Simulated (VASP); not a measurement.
# CaC2 (I4/mmm) in VASP: a series of runs

The runs below take CaC2 through single point, with PBEsol.

All numbers are computed with VASP 6.6.1; they aren't measurements. Logs are shortened: lines on timing, memory, paths and dates and some standing lists are left out, and cuts for length are marked.

## (1) The cell of the first run

The structure is tetragonal, space group I4/mmm (No. 139). The conventional cell has a = 3.772 Å, b = 3.772 Å, c = 6.404 Å, α = 90.00°, β = 90.00°, γ = 90.00°. Within 3.4 Å of Ca (site symmetry 4/mmm) lie 10 C at 2.58 to 2.74 Å. C (site symmetry 4mm) has 1 C at 1.25 Å within 1.7 Å.

## (2) Single point, PBEsol (strain -0.025 along x and y, +0.000 along z)

Contents of INCAR:

```
PREC     = Accurate       # precision mode
ENCUT    = 520            # plane-wave cutoff, eV
EDIFF    = 1E-7           # SCF threshold, eV
ISMEAR   = 0              # smearing method
SIGMA    = 0.05           # smearing width, eV
LREAL    = False          # projectors in reciprocal space
LASPH    = True           # aspherical terms in the spheres
NELM     = 80             # most SCF steps
ALGO     = Normal         # electronic algorithm
ISIF     = 2              # what is computed and relaxed
LWAVE    = False          # write WAVECAR
LCHARG   = False          # write CHGCAR
GGA      = PS             # functional
NBANDS   = 16             # bands
```

Contents of KPOINTS:

```
Automatic mesh
0
Gamma
  10 10 10
```

Contents of POSCAR:

```
CaC2
1.0
   -1.8859411344      1.8859411344      3.2021112425
    1.8859411344     -1.8859411344      3.2021112425
    1.8859411344      1.8859411344     -3.2021112425
Ca C
1 2
Direct
    0.0000000000      0.0000000000      0.0000000000
    0.5978927200      0.5978927200      0.0000000000
    0.4021072800      0.4021072800      0.0000000000
```

Potentials or basis: VASP PAW PBE potentials, release 64 (Ca_sv, C).

Launch:

```console
$ cat potpaw_PBE.64/Ca_sv/POTCAR potpaw_PBE.64/C/POTCAR > POTCAR
$ mpirun -np 1 vasp_std > vasp.out
```

OUTCAR:

```text
PREC = Accurate
   ENCUT = 520
   EDIFF = 1E-7
   ISMEAR = 0
   LREAL = False
   LASPH = True
   NELM = 80
   ISIF = 2
   GGA = PS

 ion  position               nearest neighbor table
   1  0.000  0.000  0.000-   2 2.58   3 2.58
   2  0.598  0.598  0.000-   3 1.25   1 2.58
   3  0.402  0.402  0.000-   2 1.25   1 2.58

  LATTYP: Found a body centered tetragonal cell.
 ALAT       =     3.7718822688
 C/A-ratio  =     1.6978850422

  Lattice vectors:

 A1 = (  -1.8859411344,   1.8859411344,   3.2021112425)
 A2 = (   1.8859411344,  -1.8859411344,   3.2021112425)
 A3 = (   1.8859411344,   1.8859411344,  -3.2021112425)

Analysis of symmetry for initial positions (statically):
=====================================================================
 Subroutine PRICEL returns:
 Original cell was already a primitive cell.

 Routine SETGRP: Setting up the symmetry group for a
 body centered tetragonal supercell.

 Subroutine GETGRP returns: Found 16 space group operations
 (whereof 16 operations were pure point group operations)
 out of a pool of 16 trial point group operations.

The static configuration has the point symmetry D_4h.

Analysis of symmetry for dynamics (positions and initial velocities):
=====================================================================
 Subroutine PRICEL returns:
 Original cell was already a primitive cell.

 Routine SETGRP: Setting up the symmetry group for a
 body centered tetragonal supercell.

 Subroutine GETGRP returns: Found 16 space group operations
 (whereof 16 operations were pure point group operations)
 out of a pool of 16 trial point group operations.

The dynamic configuration has the point symmetry D_4h.

 Subroutine INISYM returns: Found 16 space group operations
 (whereof 16 operations are pure point group operations),
 and found     1 'primitive' translations

----------------------------------------------------------------------------------------

                                     Primitive cell

  volume of cell :      45.5567

  direct lattice vectors                    reciprocal lattice vectors
    -1.885941134  1.885941134  3.202111243     0.000000000  0.265119622  0.156146980
     1.885941134 -1.885941134  3.202111243     0.265119622  0.000000000  0.156146980
     1.885941134  1.885941134 -3.202111243     0.265119622  0.265119622  0.000000000

  length of vectors
     4.167380992  4.167380992  4.167380992     0.307685380  0.307685380  0.374935765

  position of ions in fractional coordinates (direct lattice)
     0.000000000  0.000000000  0.000000000
     0.597892720  0.597892720  0.000000000
     0.402107280  0.402107280  0.000000000

  ion indices of the primitive-cell ions
   primitive index   ion index
                 1           1
                 2           2
                 3           3

----------------------------------------------------------------------------------------

 KPOINTS: Automatic mesh

Automatic generation of k-mesh.
 Grid dimensions read from file:
 generate k-points for:   10   10   10

 Generating k-lattice:

  Cartesian coordinates                     Fractional coordinates (reciprocal lattice)
     0.000000000  0.026511962  0.015614698     0.100000000 -0.000000000  0.000000000
     0.026511962  0.000000000  0.015614698    -0.000000000  0.100000000  0.000000000
     0.026511962  0.026511962  0.000000000     0.000000000  0.000000000  0.100000000

  Length of vectors
     0.030768538  0.030768538  0.037493576

  Shift w.r.t. Gamma in fractional coordinates (k-lattice)
     0.000000000  0.000000000  0.000000000

 Subroutine IBZKPT returns following result:
 ===========================================

 Found    102 irreducible k-points:

 Following reciprocal coordinates:
            Coordinates               Weight
  0.000000  0.000000  0.000000      1.000000
  0.100000  0.000000 -0.000000      8.000000
  0.200000  0.000000 -0.000000      8.000000
  0.300000  0.000000  0.000000      8.000000
  0.400000  0.000000  0.000000      8.000000
  0.500000  0.000000 -0.000000      4.000000
[... 16 lines left out ...]
  0.300000  0.300000 -0.000000      8.000000
  0.400000  0.300000 -0.000000     16.000000
 [... further k-points ...]
   k-points           NKPTS =    102   k-points in BZ     NKDIM =    102   number of bands    NBANDS=     16
   number of dos      NEDOS =    301   number of ions     NIONS =      3
   total plane-waves  NPLWV =  32768
   dimension x,y,z NGX =    32 NGY =   32 NGZ =   32
   dimension x,y,z NGXF=    64 NGYF=   64 NGZF=   64
   ions per type =               1   2
   NGX,Y,Z   is equivalent  to a cutoff of  12.77, 12.77, 12.77 a.u.
   NGXF,Y,Z  is equivalent  to a cutoff of  25.53, 25.53, 25.53 a.u.
 SYSTEM =  unknown system
   PREC   = accura    normal or accurate (medium, high low for compatibility)
   ISTART =      0    job   : 0-new  1-cont  2-samecut
   ICHARG =      2    charge: 1-file 2-atom 10-const
   ISPIN  =      1    spin polarized calculation?
   LNONCOLLINEAR =      F non collinear calculations
   LSORBIT =      F    spin-orbit coupling
   LASPH  =      T    aspherical Exc in radial PAW
   ENCUT  =  520.0 eV  38.22 Ry    6.18 a.u.   7.75  7.75  7.75*2*pi/ulx,y,z
   NELM   =     80;   NELMIN=  2; NELMDL= -5     # of ELM steps
   EDIFF  = 0.1E-06   stopping-criterion for ELM
   LREAL  =      F    real-space projection
   EDIFFG = 0.1E-05   stopping-criterion for IOM
   NSW    =      0    number of steps for IOM
   IBRION =     -1    ionic relax: 0-MD 1-quasi-New 2-CG
   NFREE  =      0    steps in history (QN), initial steepest desc. (CG)
   ISIF   =      2    stress and relaxation
   ISYM   =      2    0-nonsym 1-usesym 2-fastsym
   POTIM  = 0.5000    time-step for ionic-motion
   TEBEG  =    0.0;   TEEND  =   0.0 temperature during run
   PSTRESS=    0.0 pullay stress
   NELECT =      18.0000    total number of electrons
   NUPDOWN=      -1.0000    fix difference up-down
   EMIN   =  10.00;   EMAX   =-10.00  energy-range for DOS
   EFERMI =   0.00;   METHOD = LEGACY
   ISMEAR =     0;   SIGMA  =   0.05  broadening in eV -4-tet -1-fermi 0-gaus
   EFERMI_NEDOS =   21; number of points for ismear=-14 and -15
   IALGO  =     38    algorithm
   IMIX   =      4    mixing-type and parameters
     AMIX     =   0.40;   BMIX     =  1.00
     AMIX_MAG =   1.60;   BMIX_MAG =  1.00
  volume/ion in A,a.u.               =      15.19       102.48
  Fermi-wavevector in a.u.,A,eV,Ry     =   1.201291  2.270110 19.634558  1.443099
  Thomas-Fermi vector in A             =   2.337104
   LORBIT       =      0    0 simple, 1 ext, 2 COOP (PROOUT), +10 PAW based schemes
   GGA     = PS    functional components
   LHFCALC =     F    Hartree Fock is set to
   AEXX    =    0.0000 exact exchange contribution
   IVDW    =     0    specifies the selected vdW correction
   LEPSILON=     F    determine dielectric tensor
   LRPA    =     F    only Hartree local field effects (RPA)
 non-spin polarized calculation
 Gauss-broadening in eV      SIGMA  =   0.05
  energy-cutoff  :      520.00
  volume of cell :       45.56
 maximum number of plane-waves:      1240
   NGX = 15   NGY = 15   NGZ = 15

 number of electron      17.9999999 magnetization

 Free energy of the ion-electron system (eV)
  ---------------------------------------------------
  ext. energy  EPLUGINS =         0.00000000
  ---------------------------------------------------
  free energy    TOTEN  =       -21.17095859 eV

  energy without entropy =      -21.17095859  energy(sigma->0) =      -21.17095859

 E-fermi :   2.1129     XC(G=0):  -9.8313

 val. band max:        1.7758425061   @ k =   0.5000   0.5000   0.5000
 cond. band min:       2.7197122937   @ k =   0.5000   0.5000  -0.0000
 fundamental gap:      0.9438697876
 Fermi energy:         2.1129149790

 k-point     1 :       0.0000    0.0000    0.0000
  band No.  band energies     occupation
      1     -36.9127      2.00000
      2     -18.0088      2.00000
      3     -18.0088      2.00000
      4     -17.8952      2.00000
      5     -11.3362      2.00000
      6      -1.1514      2.00000
[... 8 lines left out ...]
     15      11.2100      0.00000
     16      11.2100      0.00000

 k-point     2 :       0.1000    0.0000   -0.0000
  band No.  band energies     occupation
      1     -36.9113      2.00000
      2     -18.0294      2.00000
      3     -18.0080      2.00000
      4     -17.9001      2.00000
      5     -11.2844      2.00000
      6      -1.4210      2.00000
[... 8 lines left out ...]
     15      10.9048      0.00000
     16      11.0664      0.00000

 k-point     3 :       0.2000    0.0000   -0.0000
  band No.  band energies     occupation
      1     -36.9076      2.00000
      2     -18.0839      2.00000
      3     -18.0059      2.00000
      4     -17.9111      2.00000
      5     -11.1476      2.00000
      6      -1.8735      2.00000
[... 8 lines left out ...]
     15      10.1994      0.00000
     16      10.6289      0.00000

 k-point     4 :       0.3000    0.0000    0.0000
  band No.  band energies     occupation
      1     -36.9031      2.00000
      2     -18.1511      2.00000
      3     -18.0034      2.00000
      4     -17.9230      2.00000
      5     -10.9758      2.00000
      6      -2.3000      2.00000
[... 8 lines left out ...]
     15       9.4685      0.00000
     16       9.9131      0.00000
[... 324 lines left out ...]
 k-point    22 :      -0.2000    0.2000    0.0000
  band No.  band energies     occupation
      1     -36.9044      2.00000
      2     -18.0884      2.00000
      3     -18.0464      2.00000
      4     -17.9075      2.00000
      5     -11.0842      2.00000
      6      -1.3851      2.00000
[... 8 lines left out ...]
     15       9.4916      0.00000
     16      11.3221      0.00000

 k-point    23 :       0.3000    0.3000   -0.0000
  band No.  band energies     occupation
      1     -36.8948      2.00000
      2     -18.1290      2.00000
      3     -18.1076      2.00000
      4     -17.9426      2.00000
      5     -10.8830      2.00000
      6      -2.3895      2.00000
[... 8 lines left out ...]
     15       9.6581      0.00000
     16      10.3532      0.00000

 k-point    24 :       0.4000    0.3000   -0.0000
  band No.  band energies     occupation
      1     -36.8925      2.00000
      2     -18.1568      2.00000
      3     -18.1014      2.00000
      4     -17.9420      2.00000
      5     -10.8828      2.00000
      6      -2.1625      2.00000
[... 8 lines left out ...]
     15      10.0215      0.00000
     16      10.2914      0.00000

 [... further k-points ...]

------------------------ aborting loop because EDIFF is reached ----------------------------------------

  FORCE on cell =-STRESS in cart. coord.  units (eV):
  Direction    XX          YY          ZZ          XY          YZ          ZX
  --------------------------------------------------------------------------------------
  -------------------------------------------------------------------------------------
  Total        0.5198345      0.5198345      0.2571631      0.0000000     -0.0000000      0.0000000
  in kB       18.2819717     18.2819717      9.0441253      0.0000000     -0.0000000      0.0000000
  external PRESSURE =      15.2026896 kB  Pullay stress =       0.0000000 kB

 VOLUME and BASIS-vectors are now :
 -----------------------------------------------------------------------------
  energy-cutoff  :      520.00
  volume of cell :       45.56
      direct lattice vectors                 reciprocal lattice vectors
    -1.885941134  1.885941134  3.202111243     0.000000000  0.265119622  0.156146980
     1.885941134 -1.885941134  3.202111243     0.265119622  0.000000000  0.156146980
     1.885941134  1.885941134 -3.202111243     0.265119622  0.265119622  0.000000000

 POSITION                                       TOTAL-FORCE (eV/Angst)
 -----------------------------------------------------------------------------------
      0.00000      0.00000      0.00000         0.000000      0.000000      0.000000
      0.00000      0.00000      3.82904        -0.000000     -0.000000      0.644813
      0.00000      0.00000      2.57518        -0.000000     -0.000000     -0.644813
 -----------------------------------------------------------------------------------
    total drift:                                0.000000      0.000000      0.000000

  FREE ENERGIE OF THE ION-ELECTRON SYSTEM (eV)
  ---------------------------------------------------
  free  energy   TOTEN  =       -21.1709585859 eV

  energy  without entropy=      -21.1709585859  energy(sigma->0) =      -21.17095859
```

Run time: 85 s. Hardware: 1 thread of AMD EPYC 7R13 (Zen 3), shared host; peak memory 0.19 GiB.

Results:

```
Free energy            : -21.1710 eV
Pressure               : 1.5 GPa
Largest force          : 0.645 eV/Å
Band gap on the k mesh : 0.94 eV (least direct gap 2.08 eV)
```

Forces in eV/Å, atoms in the order of the input:
```
Ca   0.000  0.000  0.000
C    0.000  0.000  0.645
C    0.000  0.000 -0.645
```

Caveat: the cell differs from its parent crystal (strain -0.025 along x and y, +0.000 along z); the PAW data sets were made with another functional, which shifts forces and pressure a little.

[end of part 1 of 2]
